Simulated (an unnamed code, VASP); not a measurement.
# Cross-check of CaF2 (Fluorite) between VASP and the unnamed code

Wanted: the spread between two codes on one cell, functional and k mesh. The cell is taken from a series of VASP runs on this material, whose earlier steps may have relaxed, scaled or displaced it; both programs get it as it stands.

Program: the unnamed code. Level of theory: plane waves, with VASP 6.6.1 beside it; zone-centre phonons at PBEsol with D3(BJ). Results are calculated unless marked as measured.

## 1. Set-up

Symmetry: Fm-3m, No. 225, cubic system. The conventional cell has a = 5.389 Å, b = 5.389 Å, c = 5.389 Å, α = 90.00°, β = 90.00°, γ = 90.00°. Ca has 8 F at 2.33 Å nearest. Nearest to F lie 4 Ca at 2.33 Å. Farther neighbours and most contacts between anions are not listed.

## 2. The unnamed code: zone-centre phonons, PBEsol with D3(BJ)

The unnamed code runs on its default PAW (the set named soft_2) files.

Second derivatives magnify differences that forces hide, and they need a tight electronic threshold.

Contents of input.yaml:

```yaml
crystal:
  lattice:
    - [0.0, 2.6947147544, 2.6947147544]
    - [2.6947147544, 0.0, 2.6947147544]
    - [2.6947147544, 2.6947147544, 0.0]
  atoms:
    - { symbol: Ca, position: [0.0, 0.0, 0.0] }
    - { symbol: F, position: [0.75, 0.75, 0.75] }
    - { symbol: F, position: [0.25, 0.25, 0.25] }
hamiltonian:
  xc: pbesol
  pseudopotentials: { kind: paw }
  dispersion: d3bj
kpoints:
  mp_grid: { grid: [8, 8, 8] }
scf:
  occupations: { method: gaussian, width: 0.03 }
phonons:
  method: dfpt
  qpoints: [[0, 0, 0]]
```

Started as:

```console
$ dft run input.yaml --threads 4 --pin off --max-ram 9216MiB --backend cpu --events-out ev --progress --plain --runs-dir out
```

Numbers of over 12 decimals in the logs are rounded to 6 here.

Output:

```text
zone centre: on kpoints.mp_grid the ground state, and the responses unless they are solved on pairs of k-points, stand on 59 of the mesh's 512 k-points, reduced under 8 symmetry operations, with k and −k counted as one. Each operation leaves every solved displacement unchanged or reverses it
Engine: dft, x86_64-unknown-linux-gnu
Pseudopotentials: kind: paw
Pseudopotential: Ca, paw, valence charge 10, recommended cutoff 420 eV (normal), Ca.paw
Pseudopotential: F, paw, valence charge 7, recommended cutoff 420 eV (normal), F.paw
Functional definition: PBEsol
  exchange = pbesol_x
  correlation = pbesol_c
Crystal: 3 atoms, lattice volume = 39.135 Å³
Basis set: ecut = 420 eV, 749 PW (Γ), exchange–correlation on 54×54×54 points (8 copies of the dense FFT grid, shifted against one another)
Bands: 16, of which v1, the nominal top of the filled ones, is band 12 counted from 1 (11 counted from 0)
Symmetry: 48 space group operations
k-points: 59 of 512 (irreducible under 8 space group operations, time reversal used)
Non-local potential: Ca, projectors of the file, l = 0: 3, l = 1: 2, l = 2: 2
Non-local potential: F, projectors of the file, l = 0: 2, l = 1: 2, l = 2: 1
PAW form: soft (Blöchl's): semilocal exchange-correlation on the pseudo side does not see the compensation charge
PAW frozen core: Ca, regenerated for the run's functional, and the local potential with it (the file was generated under x = pbe(κ = 0.804, μ = 0.219515), c = pbe(β = 0.066725))
PAW frozen core: F, regenerated for the run's functional, and the local potential with it (the file was generated under x = pbe(κ = 0.804, μ = 0.219515), c = pbe(β = 0.066725))
PAW one-centre angular grid: Ca, 110 points (default); XC on 64 Gauss nodes
PAW one-centre angular grid: F, 110 points (default); XC on 64 Gauss nodes
Initial density: superposition of atomic densities (neutral atoms: chi_scale 0, normalization atom), corrected by the library's trained network
Initial wavefunctions: pseudopotential atomic-orbital guess
Functional: x = pbesol(κ = 0.804, μ = 0.123457), c = pbesol(β = 0.046)
SCF iter   1: F=—  HF=-3401.343802 eV  |F-HF|=—  |Δ(HF+E_count)|=         —  Δρ=1.37e-2  dr2=4.56e-2  ethr=1.77e-3  ⟨swp⟩=6.8  Hψ=5941  notcnv=0
preconditioner: auto → none  [insulator: Δε(μ)=7.188 eV  Ē_g=18.423 eV  σ=0.030 eV  W_gap=1.00  n_scr=14 (ndim 8)  ℏωp=27.8 eV  f_vac=0.109  D(μ)=0.00/eV (n_scr^D=0)  ε∞_Penn≈3.3]
SCF iter   2: F=—  HF=-3401.330991 eV  |F-HF|=—  |Δ(HF+E_count)|=   1.28e-2  Δρ=5.71e-3  dr2=6.87e-3  ethr=1.90e-4  ⟨swp⟩=2.0  Hψ=2291  notcnv=0
SCF iter   3: F=—  HF=-3401.328893 eV  |F-HF|=—  |Δ(HF+E_count)|=   2.10e-3  Δρ=8.05e-4  dr2=1.76e-4  ethr=2.86e-5  ⟨swp⟩=2.0  Hψ=1598  notcnv=0
SCF iter   4: F=—  HF=-3401.328920 eV  |F-HF|=—  |Δ(HF+E_count)|=   2.68e-5  Δρ=2.73e-4  dr2=8.38e-6  ethr=7.35e-7  ⟨swp⟩=3.0  Hψ=1650  notcnv=0
SCF iter   5: F=—  HF=-3401.328929 eV  |F-HF|=—  |Δ(HF+E_count)|=   9.00e-6  Δρ=4.41e-5  dr2=5.81e-7  ethr=3.49e-8  ⟨swp⟩=2.1  Hψ=1340  notcnv=0
SCF iter   6: F=—  HF=-3401.328929 eV  |F-HF|=—  |Δ(HF+E_count)|=   3.43e-7  Δρ=5.65e-6  dr2=8.56e-9  ethr=2.42e-9  ⟨swp⟩=2.0  Hψ=1298  notcnv=0
SCF iter   7: F=—  HF=-3401.328929 eV  |F-HF|=—  |Δ(HF+E_count)|=   9.60e-9  Δρ=3.94e-7  dr2=4.41e-11  ethr=3.57e-11  ⟨swp⟩=2.1  Hψ=1587  notcnv=0
SCF iter   8: F=-3401.328929 eV  HF=-3401.328929 eV  |F-HF|=3.64e-12  |Δ(HF+E_count)|=  4.09e-11  Δρ=1.16e-7  dr2=4.23e-12  ethr=1.00e-12  ⟨swp⟩=5.4  Hψ=3961  notcnv=0
SCF 1 converged in 8 iterations: F = -3401.328929 eV  dr2 = 4.23e-12
  greatest PAW one-centre occupation: 0.996 electrons in one spin orbital (limit 2), on the Ca atom at site 0 (counted from 0), in its partial waves of l = 0
DFPT response loops at Γ: preconditioner auto → none (the input reference at scf.mixing.eps_inf says where Resta's filter doesn't serve); β = 0.50; Broyden in place of MSR1
SCF converged after 8 iterations
Free energy (F): -3401.328929 eV
Harris-Foulkes:  -3401.328929 eV  (|F-HF|=3.64e-12)
Internal energy: -3401.328929 eV  (E = F + TS)
E sigma→0 (E₀):  -3401.328929 eV
Fermi energy:    7.280064 eV
--- Per-component energies (eV) ---
  E_band       = -177.824809
  E_kinetic    = 693.320235
  E_local      = -1752.682788  (includes V_loc(G=0)·N_el)
  E_nonlocal   = 212.029585
  E_hartree    = 620.969905
  E_xc         = -294.982496
  E_vxc        = -375.676887  (∫ρ·V_xc dr)
  E_paw        = -1224.361531  (= ΣΔE_a)
  E_vpaw       = -196.758777  (= ΣTr[D̂ρ^β])
  E_aug_tail   = 0.004065  (compensation charges beyond the density's cutoff)
  E_ewald      = -1655.384516
  E_disp       = -0.445067  (pairwise vdW)
  E_core_change = 0.203680  (= ΣΔE_core)
  E_smearing   = -0.000000  (= −TS)
  E_closure    = 0.000000  (closes the sum)
  Σ components = -3401.328929   (vs F -3401.328929, Δ=0.00e0)
--- Band table (eV; the first three rows and the last of 59) ---
  k-point 0: bands = [... 8 lower, 1.3373, 3.3413, 3.3413, 3.3413, 10.9543, 12.8852, 12.8852, 15.1528]
  k-point 1: bands = [... 8 lower, 1.4788, 3.1478, 3.2647, 3.2647, 11.3654, 12.9233, 12.9233, 14.9900]
  k-point 2: bands = [... 8 lower, 1.8159, 2.7436, 3.0712, 3.0712, 12.2830, 13.0125, 13.0125, 14.7282]
  k-point 58: bands = [... 8 lower, 2.5088, 2.5088, 3.3034, 3.5084, 12.0860, 13.5299, 13.7503, 13.7503]
--- Phonons (Γ-DFPT): 2 representative perturbations + reference, on 59 of 512 k-points (Σ response iterations 8) ---
  k mesh reduced under 8 symmetry operations, with k and −k counted as one. Each operation leaves every solved displacement unchanged or reverses it
  ASR residual: 6.480e-5 → 0.000e0 eV/Å²; symmetrization residual: 3.380e-7 eV/Å²
  pairwise dispersion correction: d3bj (s6 = 1.0, s8 = 2.9491, a1 = 0.4466, a2_bohr = 6.1742), with the weights of each atom's references fixed at the reference crystal's, and the forces and stress that the weights' published response gives there kept as a pressure on the atom's counted neighbours (hamiltonian.dispersion)
  ASR residual per site (eV/Å²): 2.99e-5 6.48e-5 6.48e-5
  Γ frequencies (cm⁻¹): 0.00 0.00 0.00 260.89 260.89 260.89 327.77 327.77 327.77
  non-analytic LO–TO correction: not included (Born effective charges unavailable; polar crystals: no LO–TO splitting at Γ)
--- Phonons (arbitrary-q DFPT): 1 explicit q-point ---
  q = [0, 0, 0] (of the zone-centre solve; hermiticity 1.36e-7, symmetrization 2.90e-14): -0.00 -0.00 0.00 260.89 260.89 260.89 327.77 327.77 327.77
  sum rule: each row above includes the acoustic sum rule's correction from the zone centre's row sums; it moved no ω² by more than (0.96 cm⁻¹)²
```

The job ended after 2.3 s (4 threads of Intel Xeon Platinum 8488C (Sapphire Rapids), shared host; peak memory 0.48 GiB).

Reading the cycles: dr2 is the Hartree energy of the density residual (eV), the measure of convergence; HF is the Harris–Foulkes estimate of the energy, which meets the free energy F at convergence.

(Part 1 of 2 ends here.)

[Lines on the potential files, build, host, timing and source positions are cut from VASP's logs without a mark.]

[Logs are printed without paths, hosts, clocks, repeated set-up lines and the standing remarks that a program may print on its own settings, such as how far it seeks lower states.]

[Hosts, paths, dates, database ids (printed as entryN), source tags and the programs' standing remarks are cut or masked in the printed files.]
